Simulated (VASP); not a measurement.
# TlBi (P4mm) in VASP: a series of runs

Runs on TlBi. Level: PBEsol. Tasks: single point.

All numbers are computed with VASP 6.6.1; they aren't measurements. Logs are shortened: lines on timing, memory, paths and dates and some standing lists are left out, and cuts for length are marked.

### Step 1. Starting point

Symmetry: P4mm, No. 99, tetragonal system. Conventional cell: a = 3.992 Å, b = 3.992 Å, c = 3.992 Å, α = 90.00°, β = 90.00°, γ = 90.00°. Tl (site symmetry 4mm) has 8 Bi at 3.45 to 3.46 Å as nearest neighbours. Around Bi (site symmetry 4mm) lie 8 Tl at 3.45 to 3.46 Å.

The cell comes from a database or a generator and needn't be the stable form of this composition.

### Step 2. Single point, PBEsol

INCAR

```
PREC = Accurate ; ENCUT = 520
EDIFF = 1E-6 ; ISMEAR = -1
SIGMA = 0.2 ; LREAL = F
LASPH = T ; NELM = 60
ALGO = Normal ; ISIF = 2
LWAVE = F ; LCHARG = F
GGA = PS ; NBANDS = 21
```

KPOINTS

```
regular mesh
0
Gamma
  5 5 5
```

POSCAR

```
TlBi
1.0
    3.9917100000      0.0000000000      0.0000000000
    0.0000000000      3.9917100000      0.0000000000
    0.0000000000      0.0000000000      3.9917100000
Tl Bi
1 1
Direct
    0.0000000000     -0.0025051920      0.0000000000
    0.5000000000      0.5000000000      0.5000000000
```

Potentials or basis: VASP PAW PBE potentials, release 64 (Tl_d, Bi_d).

Command:

```console
$ cat potpaw_PBE.64/Tl_d/POTCAR potpaw_PBE.64/Bi_d/POTCAR > POTCAR
$ mpirun -np 1 vasp_std > vasp.out
```

OUTCAR:

```text
PREC = Accurate
   ENCUT = 520
   EDIFF = 1E-6
   ISMEAR = -1
   LREAL = F
   LASPH = T
   NELM = 60
   ISIF = 2
   GGA = PS

 ion  position               nearest neighbor table
   1  0.000  0.997  0.000-   2 3.45   2 3.45   2 3.45   2 3.45   2 3.46   2 3.46   2 3.46   2 3.46

   2  0.500  0.500  0.500-   1 3.45   1 3.45   1 3.45   1 3.45   1 3.46   1 3.46   1 3.46   1 3.46

  LATTYP: Found a simple cubic cell.
 ALAT       =     3.9917100000

  Lattice vectors:

 A1 = (   3.9917100000,   0.0000000000,   0.0000000000)
 A2 = (   0.0000000000,   3.9917100000,   0.0000000000)
 A3 = (   0.0000000000,   0.0000000000,   3.9917100000)

Analysis of symmetry for initial positions (statically):
=====================================================================
 Subroutine PRICEL returns:
 Original cell was already a primitive cell.

 Routine SETGRP: Setting up the symmetry group for a
 simple cubic supercell.

 Subroutine GETGRP returns: Found  8 space group operations
 (whereof  8 operations were pure point group operations)
 out of a pool of 48 trial point group operations.

The static configuration has the point symmetry C_4v.

Analysis of symmetry for dynamics (positions and initial velocities):
=====================================================================
 Subroutine PRICEL returns:
 Original cell was already a primitive cell.

 Routine SETGRP: Setting up the symmetry group for a
 simple cubic supercell.

 Subroutine GETGRP returns: Found  8 space group operations
 (whereof  8 operations were pure point group operations)
 out of a pool of 48 trial point group operations.

The dynamic configuration has the point symmetry C_4v.

 Subroutine INISYM returns: Found  8 space group operations
 (whereof  8 operations are pure point group operations),
 and found     1 'primitive' translations

----------------------------------------------------------------------------------------

                                     Primitive cell

  volume of cell :      63.6029

  direct lattice vectors                    reciprocal lattice vectors
     3.991710000  0.000000000  0.000000000     0.250519201  0.000000000  0.000000000
     0.000000000  3.991710000  0.000000000     0.000000000  0.250519201  0.000000000
     0.000000000  0.000000000  3.991710000     0.000000000  0.000000000  0.250519201

  length of vectors
     3.991710000  3.991710000  3.991710000     0.250519201  0.250519201  0.250519201

  position of ions in fractional coordinates (direct lattice)
     0.000000000  0.997494808  0.000000000
     0.500000000  0.500000000  0.500000000

  ion indices of the primitive-cell ions
   primitive index   ion index
                 1           1
                 2           2

----------------------------------------------------------------------------------------

 KPOINTS: regular mesh

Automatic generation of k-mesh.
 Grid dimensions read from file:
 generate k-points for:    5    5    5

 Generating k-lattice:

  Cartesian coordinates                     Fractional coordinates (reciprocal lattice)
     0.050103840  0.000000000  0.000000000     0.200000000  0.000000000  0.000000000
     0.000000000  0.050103840  0.000000000     0.000000000  0.200000000  0.000000000
     0.000000000  0.000000000  0.050103840     0.000000000  0.000000000  0.200000000

  Length of vectors
     0.050103840  0.050103840  0.050103840

  Shift w.r.t. Gamma in fractional coordinates (k-lattice)
     0.000000000  0.000000000  0.000000000

 Subroutine IBZKPT returns following result:
 ===========================================

 Found     18 irreducible k-points:

 Following reciprocal coordinates:
            Coordinates               Weight
  0.000000  0.000000  0.000000      1.000000
  0.200000  0.000000  0.000000      4.000000
  0.000000  0.200000  0.000000      2.000000
  0.400000  0.000000  0.000000      4.000000
  0.000000  0.400000  0.000000      2.000000
  0.200000  0.200000  0.000000      8.000000
[... 10 lines left out ...]
  0.400000  0.200000  0.400000      8.000000
  0.400000  0.400000  0.400000      8.000000
   k-points           NKPTS =     18   k-points in BZ     NKDIM =     18   number of bands    NBANDS=     21
   number of dos      NEDOS =    301   number of ions     NIONS =      2
   total plane-waves  NPLWV =  27000
   dimension x,y,z NGX =    30 NGY =   30 NGZ =   30
   dimension x,y,z NGXF=    60 NGYF=   60 NGZF=   60
   ions per type =               1   1
   NGX,Y,Z   is equivalent  to a cutoff of  12.49, 12.49, 12.49 a.u.
   NGXF,Y,Z  is equivalent  to a cutoff of  24.99, 24.99, 24.99 a.u.
 SYSTEM =  unknown system
   PREC   = accura    normal or accurate (medium, high low for compatibility)
   ISTART =      0    job   : 0-new  1-cont  2-samecut
   ICHARG =      2    charge: 1-file 2-atom 10-const
   ISPIN  =      1    spin polarized calculation?
   LNONCOLLINEAR =      F non collinear calculations
   LSORBIT =      F    spin-orbit coupling
   LASPH  =      T    aspherical Exc in radial PAW
   ENCUT  =  520.0 eV  38.22 Ry    6.18 a.u.   7.42  7.42  7.42*2*pi/ulx,y,z
   NELM   =     60;   NELMIN=  2; NELMDL= -5     # of ELM steps
   EDIFF  = 0.1E-05   stopping-criterion for ELM
   LREAL  =      F    real-space projection
   EDIFFG = 0.1E-04   stopping-criterion for IOM
   NSW    =      0    number of steps for IOM
   IBRION =     -1    ionic relax: 0-MD 1-quasi-New 2-CG
   NFREE  =      0    steps in history (QN), initial steepest desc. (CG)
   ISIF   =      2    stress and relaxation
   ISYM   =      2    0-nonsym 1-usesym 2-fastsym
   POTIM  = 0.5000    time-step for ionic-motion
   TEBEG  =    0.0;   TEEND  =   0.0 temperature during run
   PSTRESS=    0.0 pullay stress
   NELECT =      28.0000    total number of electrons
   NUPDOWN=      -1.0000    fix difference up-down
   EMIN   =  10.00;   EMAX   =-10.00  energy-range for DOS
   EFERMI =   0.00;   METHOD = LEGACY
   ISMEAR =    -1;   SIGMA  =   0.20  broadening in eV -4-tet -1-fermi 0-gaus
   EFERMI_NEDOS =   21; number of points for ismear=-14 and -15
   IALGO  =     38    algorithm
   IMIX   =      4    mixing-type and parameters
     AMIX     =   0.40;   BMIX     =  1.00
     AMIX_MAG =   1.60;   BMIX_MAG =  1.00
  volume/ion in A,a.u.               =      31.80       214.61
  Fermi-wavevector in a.u.,A,eV,Ry     =   1.245380  2.353427 21.102244  1.550971
  Thomas-Fermi vector in A             =   2.379605
   LORBIT       =      0    0 simple, 1 ext, 2 COOP (PROOUT), +10 PAW based schemes
   GGA     = PS    functional components
   LHFCALC =     F    Hartree Fock is set to
   AEXX    =    0.0000 exact exchange contribution
   IVDW    =     0    specifies the selected vdW correction
   LEPSILON=     F    determine dielectric tensor
   LRPA    =     F    only Hartree local field effects (RPA)
 non-spin polarized calculation
  energy-cutoff  :      520.00
  volume of cell :       63.60
 maximum number of plane-waves:      1743
 NGX is ok and might be reduce to    30
   NGX = 15   NGY = 15   NGZ = 15

 number of electron      28.0000022 magnetization

 Free energy of the ion-electron system (eV)
  ---------------------------------------------------
  ext. energy  EPLUGINS =         0.00000000
  ---------------------------------------------------
  free energy    TOTEN  =        -6.80193740 eV

  energy without entropy =       -6.57365958  energy(sigma->0) =       -6.68779849

 E-fermi :   6.2369     XC(G=0): -10.0960

 val. band max:        6.2063681508   @ k =   0.4000   0.2000   0.4000
 cond. band min:       6.3023397584   @ k =   0.2000   0.0000   0.4000
 fundamental gap:      0.0959716076
 Fermi energy:         6.2369205562

 k-point     1 :       0.0000    0.0000    0.0000
  band No.  band energies     occupation
      1     -16.4308      2.00000
      2     -16.4308      2.00000
      3     -16.4022      2.00000
      4     -16.4022      2.00000
      5     -16.4022      2.00000
      6      -5.7241      2.00000
[... 13 lines left out ...]
     20      13.9445      0.00000
     21      17.6245      0.00000

 k-point     2 :       0.2000    0.0000    0.0000
  band No.  band energies     occupation
      1     -16.4302      2.00000
      2     -16.4179      2.00000
      3     -16.4057      2.00000
      4     -16.4057      2.00000
      5     -16.4017      2.00000
      6      -5.4381      2.00000
[... 13 lines left out ...]
     20      13.2704      0.00000
     21      15.8647      0.00000

 k-point     3 :       0.0000    0.2000    0.0000
  band No.  band energies     occupation
      1     -16.4302      2.00000
      2     -16.4179      2.00000
      3     -16.4057      2.00000
      4     -16.4057      2.00000
      5     -16.4017      2.00000
      6      -5.4381      2.00000
[... 13 lines left out ...]
     20      13.2706      0.00000
     21      15.8648      0.00000

 k-point     4 :       0.4000    0.0000    0.0000
  band No.  band energies     occupation
      1     -16.4292      2.00000
      2     -16.4113      2.00000
      3     -16.4113      2.00000
      4     -16.4009      2.00000
      5     -16.3970      2.00000
      6      -4.9987      2.00000
[... 13 lines left out ...]
     20      14.0185      0.00000
     21      17.4095      0.00000

 k-point     5 :       0.0000    0.4000    0.0000
  band No.  band energies     occupation
      1     -16.4292      2.00000
      2     -16.4113      2.00000
      3     -16.4113      2.00000
      4     -16.4009      2.00000
      5     -16.3970      2.00000
      6      -4.9987      2.00000
[... 13 lines left out ...]
     20      14.0186      0.00000
     21      17.4094      0.00000
[... 238 lines left out ...]
     20      15.4856      0.00000
     21      16.1548      0.00000

 k-point    16 :       0.4000    0.4000    0.2000
  band No.  band energies     occupation
      1     -16.4230      2.00000
      2     -16.4151      2.00000
      3     -16.4151      2.00000
      4     -16.3994      2.00000
      5     -16.3784      2.00000
      6      -5.2546      2.00000
[... 13 lines left out ...]
     20      17.1816      0.00000
     21      17.9980      0.00000

 k-point    17 :       0.4000    0.2000    0.4000
  band No.  band energies     occupation
      1     -16.4230      2.00000
      2     -16.4151      2.00000
      3     -16.4151      2.00000
      4     -16.3994      2.00000
      5     -16.3784      2.00000
      6      -5.2546      2.00000
[... 13 lines left out ...]
     20      17.1816      0.00000
     21      17.9980      0.00000

 k-point    18 :       0.4000    0.4000    0.4000
  band No.  band energies     occupation
      1     -16.4220      2.00000
      2     -16.4214      2.00000
      3     -16.4214      2.00000
      4     -16.3780      2.00000
      5     -16.3780      2.00000
      6      -5.0973      2.00000
[... 13 lines left out ...]
     20      19.7763      0.00000
     21      19.7763      0.00000

------------------------ aborting loop because EDIFF is reached ----------------------------------------

  FORCE on cell =-STRESS in cart. coord.  units (eV):
  Direction    XX          YY          ZZ          XY          YZ          ZX
  --------------------------------------------------------------------------------------
  -------------------------------------------------------------------------------------
  Total       -0.9682183     -0.9687386     -0.9682183      0.0000000      0.0000000      0.0000000
  in kB      -24.3897251    -24.4028331    -24.3897251      0.0000000      0.0000000      0.0000000
  external PRESSURE =     -24.3940945 kB  Pullay stress =       0.0000000 kB

 VOLUME and BASIS-vectors are now :
 -----------------------------------------------------------------------------
  energy-cutoff  :      520.00
  volume of cell :       63.60
      direct lattice vectors                 reciprocal lattice vectors
     3.991710000  0.000000000  0.000000000     0.250519201  0.000000000  0.000000000
     0.000000000  3.991710000  0.000000000     0.000000000  0.250519201  0.000000000
     0.000000000  0.000000000  3.991710000     0.000000000  0.000000000  0.250519201

 POSITION                                       TOTAL-FORCE (eV/Angst)
 -----------------------------------------------------------------------------------
      0.00000      3.98171      0.00000        -0.000000      0.011284      0.000000
      1.99585      1.99585      1.99585         0.000000     -0.011284     -0.000000
 -----------------------------------------------------------------------------------
    total drift:                                0.000000      0.000286     -0.000001

  FREE ENERGIE OF THE ION-ELECTRON SYSTEM (eV)
  ---------------------------------------------------
  free  energy   TOTEN  =        -6.8019374003 eV

  energy  without entropy=       -6.5736595764  energy(sigma->0) =       -6.68779849
```

Run time: 16 s. Hardware: 1 thread of Intel Xeon Platinum 8259CL at 2.50GHz (Skylake/Cascade Lake), shared host; peak memory 0.17 GiB.

What came out:

| Quantity | Value |
| --- | --- |
| Free energy | -6.8019 eV |
| Pressure | -2.4 GPa |
| Largest force | 0.011 eV/Å |
| Band gap on the k mesh | none (metal or under the smearing width) |

Forces on the atoms (eV/Å):
```
Tl   0.000  0.011  0.000
Bi   0.000 -0.011  0.000
```

Caveat: the PAW data sets were made with another functional, which shifts forces and pressure a little; spin-orbit coupling is left out, which moves the levels of the heavy elements.

### Step 3. Single point, PBEsol

INCAR

```
ALGO     = Normal         # electronic algorithm
EDIFF    = 1E-6           # SCF threshold, eV
ENCUT    = 520            # plane-wave cutoff, eV
GGA      = PS             # functional
ISIF     = 2              # what is computed and relaxed
ISMEAR   = -1             # smearing method
LASPH    = T              # aspherical terms in the spheres
LCHARG   = F              # write CHGCAR
LREAL    = F              # projectors in reciprocal space
LWAVE    = F              # write WAVECAR
NBANDS   = 21             # bands
NELM     = 100            # most SCF steps
PREC     = Accurate       # precision mode
SIGMA    = 0.2            # smearing width, eV
```

KPOINTS

```
k-points
0
Gamma
  5 5 5
```

Edit POSCAR of step 2 so:

```diff
@@ -8,3 +8,3 @@
 Direct
-    0.0000000000     -0.0025051920      0.0000000000
+    0.0000000000      0.0025051920      0.0000000000
     0.5000000000      0.5000000000      0.5000000000
```

Potentials or basis: VASP PAW PBE potentials, release 64 (Tl_d, Bi_d).

Command:

```console
$ cat potpaw_PBE.64/Tl_d/POTCAR potpaw_PBE.64/Bi_d/POTCAR > POTCAR
$ mpirun -np 1 vasp_std > vasp.out
```

Run time: 18 s. Hardware: 1 thread of Intel Xeon Platinum 8259CL at 2.50GHz (Skylake/Cascade Lake), shared host; peak memory 0.17 GiB.

The run converged. Its results:

- Free energy: -6.8019 eV
- Pressure: -2.4 GPa
- Largest force: 0.011 eV/Å
- Band gap on the k mesh: none (metal or under the smearing width)

Forces on the atoms (eV/Å):
```
Tl   0.000 -0.011  0.000
Bi   0.000  0.011  0.000
```

Levels at points of the mesh, in eV from the Fermi level:
| k point | band 9 | band 10 | band 11 | band 12 | band 13 | band 14 | band 15 | band 16 | band 17 | band 18 |
| --- | --- | --- | --- | --- | --- | --- | --- | --- | --- | --- |
| (0.00, 0.00, 0.00) | -11.08 | -11.08 | -11.08 | -4.59 | -0.35 | -0.35 | -0.35 | 4.90 | 4.91 | 7.71 |

Caveat: the PAW data sets were made with another functional, which shifts forces and pressure a little; spin-orbit coupling is left out, which moves the levels of the heavy elements.

### Step 4. Single point, PBEsol

INCAR

```
PREC = Accurate ; ENCUT = 520
EDIFF = 1E-6 ; ISMEAR = -1
SIGMA = 0.2 ; LREAL = F
LASPH = T ; NELM = 80
ALGO = Normal ; ISIF = 2
LWAVE = F ; LCHARG = F
GGA = PS ; NBANDS = 21
```

KPOINTS

```
regular mesh
0
Gamma
  5 5 5
```

Edit POSCAR of step 3 so:

```diff
@@ -8,3 +8,3 @@
 Direct
-    0.0000000000      0.0025051920      0.0000000000
+    0.0000000000      0.0050103840      0.0000000000
     0.5000000000      0.5000000000      0.5000000000
```

Command:

```console
$ cat potpaw_PBE.64/Tl_d/POTCAR potpaw_PBE.64/Bi_d/POTCAR > POTCAR
$ mpirun -np 1 vasp_std > vasp.out
```

Wall time 18 s (1 thread of Intel Xeon Platinum 8259CL at 2.50GHz (Skylake/Cascade Lake), shared host); peak memory 0.17 GiB.

The run converged. Its results:

| Quantity | Value |
| --- | --- |
| Free energy | -6.8018 eV |
| Pressure | -2.4 GPa |
| Largest force | 0.022 eV/Å |
| Band gap on the k mesh | none (metal or under the smearing width) |

Forces on the atoms (eV/Å):
```
Tl   0.000 -0.022  0.000
Bi   0.000  0.022  0.000
```

Levels at points of the mesh, in eV from the Fermi level:
| k point | band 11 | band 12 | band 13 | band 14 | band 15 | band 16 |
| --- | --- | --- | --- | --- | --- | --- |
| (0.00, 0.00, 0.00) | -11.08 | -4.59 | -0.35 | -0.35 | -0.35 | 4.90 |

Caveat: the PAW data sets were made with another functional, which shifts forces and pressure a little; spin-orbit coupling is left out, which moves the levels of the heavy elements.
